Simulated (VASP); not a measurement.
**HfRu: cell size against the level of theory**

How close do the usual functionals, with and without dispersion, come to the cell of HfRu? The levels: PBEsol, LDA, PBE, r2SCAN and PBEsol + D3(BJ). LASPH is on for some levels and off for others; the table marks which. The start is a cell from a database of measured crystal structures.

Method: PBEsol; plane waves and PAW (Hf_pv, Ru_pv), in the first sound run; inputs show where later runs differ, in VASP 6.6.1.

**1. Set-up**

Before any relaxation, the start is as follows. Symmetry: Pm-3m, No. 221, cubic system. Conventional cell: a = 3.233 Å, b = 3.233 Å, c = 3.233 Å, α = 90.00°, β = 90.00°, γ = 90.00°. Nearest to Hf lie 8 Ru at 2.80 Å. Nearest to Ru lie 8 Hf at 2.80 Å. Farther neighbours are not listed.

As a file:

```
Hf Ru
1.0
     3.23300    0.00000    0.00000
     0.00000    3.23300    0.00000
     0.00000    0.00000    3.23300
Hf Ru
1 1
Cartesian
  0.0000 0.0000 0.0000
  1.6165 1.6165 1.6165
```

**2. Relaxation with PBEsol**

Properties are meant for the cell that this level of theory prefers, so cell and atoms are relaxed first (ISIF = 3) until forces and stress are small; EDIFFG sets the threshold. PBEsol restores the gradient expansion of exchange and is tuned for the cells of solids.

Input file INCAR:

```
SYSTEM = HfRu
PREC = Accurate
ENCUT = 520
EDIFF = 1E-06
NELM = 100
ISMEAR = -1
SIGMA = 0.05
LREAL = .FALSE.
ALGO = Normal
GGA = PS
NBANDS = 18
LORBIT = 11
LWAVE = .FALSE.
LCHARG = .FALSE.
KPAR = 2
IBRION = 2
NSW = 60
ISIF = 3
EDIFFG = -0.01
```

Input file POSCAR:

```
HfRu
1.0
    3.2330000000      0.0000000000      0.0000000000
    0.0000000000      3.2330000000      0.0000000000
    0.0000000000      0.0000000000      3.2330000000
Hf Ru
1 1
Direct
    0.0000000000      0.0000000000      0.0000000000
    0.5000000000      0.5000000000      0.5000000000
```

Input file KPOINTS:

```
Automatic mesh
0
Gamma
7 7 7
0 0 0
```

The projector-augmented-wave data sets are Hf_pv and Ru_pv (PBE family, release 64).

Command:

```sh
$ mpirun -np 2 vasp_std
```

The log of the run:

```text
[banner, memory and clock lines left out]
running    2 mpi-ranks, on    1 nodes
 distrk:  each k-point on    1 cores,    2 groups
 distr:  one band on    1 cores,    1 groups

 POSCAR found type information on POSCAR HfRu
 POSCAR found :  2 types and       2 ions
|                                                                             |
|               ----> ADVICE to this user running VASP <----                  |
|                                                                             |
|     You enforced a specific xc type in the INCAR file but a different       |
|     [... a line on the potential file left out ...]
|     I HOPE YOU KNOW WHAT YOU ARE DOING!                                     |
|                                                                             |

 LDA part: xc-table for (Slater+PW92), standard interpolation
 POSCAR, INCAR and KPOINTS ok, starting setup
 FFT: planning ... GRIDC
 FFT: planning ... GRID_SOFT
 FFT: planning ... GRID
 WAVECAR not read
 entering main loop
       N       E                     dE             d eps       ncg     rms          rms(c)
DAV:   1     0.166094496190E+03    0.16609E+03   -0.14073E+04   720   0.135E+03
DAV:   2    -0.192108104458E+02   -0.18531E+03   -0.18238E+03   830   0.379E+02
DAV:   3    -0.232357627600E+02   -0.40250E+01   -0.39915E+01   816   0.514E+01
DAV:   4    -0.232706768251E+02   -0.34914E-01   -0.34897E-01   870   0.479E+00
DAV:   5    -0.232712344352E+02   -0.55761E-03   -0.55759E-03   812   0.531E-01    0.643E+01
DAV:   6    -0.225451513208E+02    0.72608E+00   -0.28543E+00   752   0.122E+01    0.322E+01
DAV:   7    -0.229003818833E+02   -0.35523E+00   -0.71461E+00   764   0.124E+01    0.234E+01
DAV:   8    -0.222508441799E+02    0.64954E+00   -0.42515E+00   750   0.112E+01    0.332E+00
DAV:   9    -0.222468250698E+02    0.40191E-02   -0.84437E-02   764   0.235E+00    0.225E+00
DAV:  10    -0.222459865654E+02    0.83850E-03   -0.42590E-03   800   0.334E-01    0.303E-01
DAV:  11    -0.222459888923E+02   -0.23269E-05   -0.15046E-04   810   0.803E-02    0.471E-02
DAV:  12    -0.222459842492E+02    0.46431E-05   -0.23257E-05   842   0.238E-02    0.105E-02
DAV:  13    -0.222459842320E+02    0.17186E-07   -0.33003E-06   754   0.118E-02
   1 F= -.22245984E+02 E0= -.22243806E+02  d E =-.222460E+02
 curvature:   0.00 expect dE= 0.000E+00 dE for cont linesearch  0.000E+00
 trial: gam= 0.00000 g(F)=  0.000E+00 g(S)=  0.899E-01 ort = 0.000E+00 (trialstep = 0.100E+01)
 search vector abs. value=  0.899E-01
 bond charge predicted
       N       E                     dE             d eps       ncg     rms          rms(c)
DAV:   1    -0.249452003627E+02   -0.26992E+01   -0.46845E+01   726   0.654E+01    0.293E+01
DAV:   2    -0.241544939045E+02    0.79071E+00   -0.44062E+01   748   0.403E+01    0.220E+01
DAV:   3    -0.222812463519E+02    0.18732E+01   -0.10156E+01   754   0.192E+01    0.337E+00
DAV:   4    -0.221961149056E+02    0.85131E-01   -0.35397E-01   764   0.450E+00    0.208E+00
DAV:   5    -0.221883691215E+02    0.77458E-02   -0.26124E-02   814   0.106E+00    0.191E+00
DAV:   6    -0.221889689941E+02   -0.59987E-03   -0.86918E-03   794   0.685E-01    0.217E-01
DAV:   7    -0.221890071858E+02   -0.38192E-04   -0.45128E-04   980   0.120E-01    0.123E-01
DAV:   8    -0.221890065192E+02    0.66663E-06   -0.11316E-05   828   0.280E-02    0.651E-03
DAV:   9    -0.221890068152E+02   -0.29607E-06   -0.35797E-06   696   0.105E-02
   2 F= -.22189007E+02 E0= -.22186484E+02  d E =0.569774E-01
[...]
3 F= -.22260617E+02 E0= -.22258195E+02  d E =-.146328E-01
 curvature:  -0.15 expect dE=-0.449E-05 dE for cont linesearch -0.449E-05
 ZBRENT: interpolating
 opt :   0.3219  next Energy=   -22.260621 (dE=-0.146E-01)
 bond charge predicted
       N       E                     dE             d eps       ncg     rms          rms(c)
DAV:   1    -0.222607410381E+02   -0.12407E-03   -0.19274E-03   728   0.421E-01    0.181E-01
DAV:   2    -0.222607539725E+02   -0.12934E-04   -0.25166E-03   752   0.283E-01    0.161E-01
DAV:   3    -0.222606243009E+02    0.12967E-03   -0.78870E-04   760   0.148E-01    0.173E-02
DAV:   4    -0.222606218296E+02    0.24713E-05   -0.19663E-05   754   0.332E-02    0.712E-03
DAV:   5    -0.222606220317E+02   -0.20211E-06   -0.60715E-07   394   0.508E-03
   4 F= -.22260622E+02 E0= -.22258199E+02  d E =-.146378E-01
 curvature:  -0.14 expect dE=-0.102E-07 dE for cont linesearch -0.102E-07
 trial: gam= 0.00000 g(F)=  0.270E-66 g(S)=  0.707E-07 ort =-0.797E-04 (trialstep = 0.864E+00)
 search vector abs. value=  0.708E-07
 reached required accuracy - stopping structural energy minimisation
```

It took 39 s on 2 MPI ranks of AMD EPYC 7R43, shared host; peak memory 0.22 GiB.

Lines that name or quote the potential files are left out of all logs, and their timing lines are given in words.

From OUTCAR (step 2):

```text
ion  position               nearest neighbor table
   1  0.000  0.000  0.000-   2 2.80   2 2.80   2 2.80   2 2.80   2 2.80   2 2.80   2 2.80   2 2.80

  LATTYP: Found a simple cubic cell.
 ALAT       =     3.2330000000

 Subroutine GETGRP returns: Found 48 space group operations
 (whereof 48 operations were pure point group operations)

The static configuration has the point symmetry O_h .

 Found     20 irreducible k-points:

   k-points           NKPTS =     20   k-points in BZ     NKDIM =     20   number of bands    NBANDS=     18

   dimension x,y,z NGX =    24 NGY =   24 NGZ =   24
   dimension x,y,z NGXF=    48 NGYF=   48 NGZF=   48

   ENCUT  =  520.0 eV  38.22 Ry    6.18 a.u.   6.01  6.01  6.01*2*pi/ulx,y,z

   NELECT =      24.0000    total number of electrons

 k-points in reciprocal lattice and weights: Automatic mesh
   0.00000000  0.00000000  0.00000000       0.003
   0.14285714  0.00000000  0.00000000       0.017
   0.28571429  0.00000000  0.00000000       0.017
   0.42857143  0.00000000  0.00000000       0.017
   0.14285714  0.14285714  0.00000000       0.035
   0.28571429  0.14285714  0.00000000       0.070
   0.42857143  0.14285714  0.00000000       0.070
   0.28571429  0.28571429  0.00000000       0.035
   0.42857143  0.28571429  0.00000000       0.070
[...]
0.42857143  0.42857143  0.28571429       0.070
   0.42857143  0.42857143  0.42857143       0.023

 average (electrostatic) potential at core
       1 -33.1965       2 -70.7668

 E-fermi :   8.7274

 k-point     1 :       0.0000    0.0000    0.0000
  band No.  band energies     occupation
    ...
      8       3.5899      2.00000
      9       3.5899      2.00000
     10       7.0419      2.00000
     11       7.0419      2.00000
     12       7.0419      2.00000
     13      10.8402      0.00000
     14      10.8402      0.00000
     15      14.5428      0.00000
     16      14.5428      0.00000
     17      14.5428      0.00000
    ...

 k-point     2 :       0.1429    0.0000    0.0000
  band No.  band energies     occupation
    ...
      8       3.8026      2.00000
      9       3.9214      2.00000
     10       6.9926      2.00000
     11       6.9926      2.00000
     12       7.1622      2.00000
     13      10.3258      0.00000
     14      10.9964      0.00000
     15      13.0718      0.00000
     16      13.0718      0.00000
     17      14.2494      0.00000
    ...

 k-point     3 :       0.2857    0.0000    0.0000
  band No.  band energies     occupation
    ...
      8       4.4014      2.00000
      9       4.6503      2.00000
     10       6.9177      2.00000
     11       6.9177      2.00000
     12       7.4632      2.00000
     13       9.1138      0.00088
     14      10.9756      0.00000
     15      11.3278      0.00000
     16      11.3278      0.00000
     17      13.5811      0.00000
    ...

  Total        0.0009884      0.0009884      0.0009884     -0.0000000     -0.0000000     -0.0000000
  in kB        0.0481022      0.0481022      0.0481022     -0.0000000     -0.0000000     -0.0000000
  external PRESSURE =       0.0481022 kB  Pullay stress =       0.0000000 kB

  energy-cutoff  :      520.00
  volume of cell :       32.92
      direct lattice vectors                 reciprocal lattice vectors
     3.205025116  0.000000000 -0.000000000     0.312010035  0.000000000  0.000000000
     0.000000000  3.205025116  0.000000000     0.000000000  0.312010035  0.000000000
    -0.000000000  0.000000000  3.205025116     0.000000000  0.000000000  0.312010035

 POSITION                                       TOTAL-FORCE (eV/Angst)
 -----------------------------------------------------------------------------------
      0.00000      0.00000      0.00000         0.000000      0.000000      0.000000
      1.60251      1.60251      1.60251        -0.000000      0.000000      0.000000
 -----------------------------------------------------------------------------------
    total drift:                                0.000000     -0.000000     -0.000000

  FREE ENERGIE OF THE ION-ELECTRON SYSTEM (eV)
  ---------------------------------------------------
  free  energy   TOTEN  =       -22.2606220317 eV

  energy  without entropy=      -22.2557753139  energy(sigma->0) =      -22.25819867

 reached required accuracy - stopping structural energy minimisation

 total charge
# of ion       s       p       d       tot
------------------------------------------
    1        0.413   6.592   1.591   8.595
    2        0.387   6.235   6.127  12.749
--------------------------------------------------
tot          0.799  12.827   7.718  21.344

[... 3 further parts left out ...]
```

The k-mesh is coarse for a metal. Harder data sets than Hf_pv exist (the GW ones), and pressures, volumes and forces can shift noticeably with them. The PAW data sets were made with PBE, which is usual practice but a small mismatch for other functionals. The run keeps the 48 symmetry operations of its start, so it cannot find a distortion of lower symmetry.

Relaxation path:

```
step  energy less that of the first step (eV)  largest force (eV/Å)  pressure (GPa)  volume (Å³)
   1                                   0.0000                0.0000           -5.28        33.79
   2                                   0.0570                0.0000           13.54        31.14
   3                                  -0.0146                0.0000           -0.10        32.94
   4                                  -0.0146                0.0000            0.00        32.92
```

```
conventional cell, symmetrised  before  after  change
                         a (Å)   3.233  3.205  -0.9 %
                         b (Å)   3.233  3.205  -0.9 %
                         c (Å)   3.233  3.205  -0.9 %
              volume (Å³/atom)   16.90  16.46  -2.6 %
```

Final coordinates:

```cif
data_structure
_symmetry_space_group_name_H-M 'P 1'
_symmetry_Int_Tables_number 1
_cell_length_a 3.2050
_cell_length_b 3.2050
_cell_length_c 3.2050
_cell_angle_alpha 90.000
_cell_angle_beta 90.000
_cell_angle_gamma 90.000
_cell_volume 32.92
loop_
_atom_site_label
_atom_site_type_symbol
_atom_site_fract_x
_atom_site_fract_y
_atom_site_fract_z
_atom_site_occupancy
Hf1 Hf 0.00000 0.00000 0.00000 1
Ru2 Ru 0.50000 0.50000 0.50000 1
```

Numbers from this step:

| Property | Result |
| --- | --- |
| electrons | 24 |
| bands | 18 |
| irreducible k-points | 20 |
| symmetry operations | 48 |
| free energy (TOTEN) | -22.26 eV |
| energy at zero smearing | -22.26 eV |
| Fermi energy | 8.727 eV |
| pressure | 0.004810 GPa |
| metallic | yes |
| SCF cycles over all ionic steps | 36 |

It ends with forces that vanish by symmetry and a pressure of 0.00 GPa. The volume lies -2.6 % from that of the database's start, which holds the thermal and zero-point expansion of its experiment. The conventional cell has a = 3.205 Å.

(Continued in part 2 of 3.)

[Lines on the potential files, build, host, timing and source positions are cut from VASP's logs without a mark.]

[Logs are printed without paths, hosts, clocks, repeated set-up lines and the standing remarks that a program may print on its own settings, such as how far it seeks lower states.]

[Hosts, paths, dates, database ids (printed as entryN), source tags and the programs' standing remarks are cut or masked in the printed files.]

[A measured line is paired with the nearest computed mode of its activity, which favours agreement.]

[In band tables of VASP the shares of atoms and orbitals are scaled to a sum of 1 inside the atoms' spheres.]
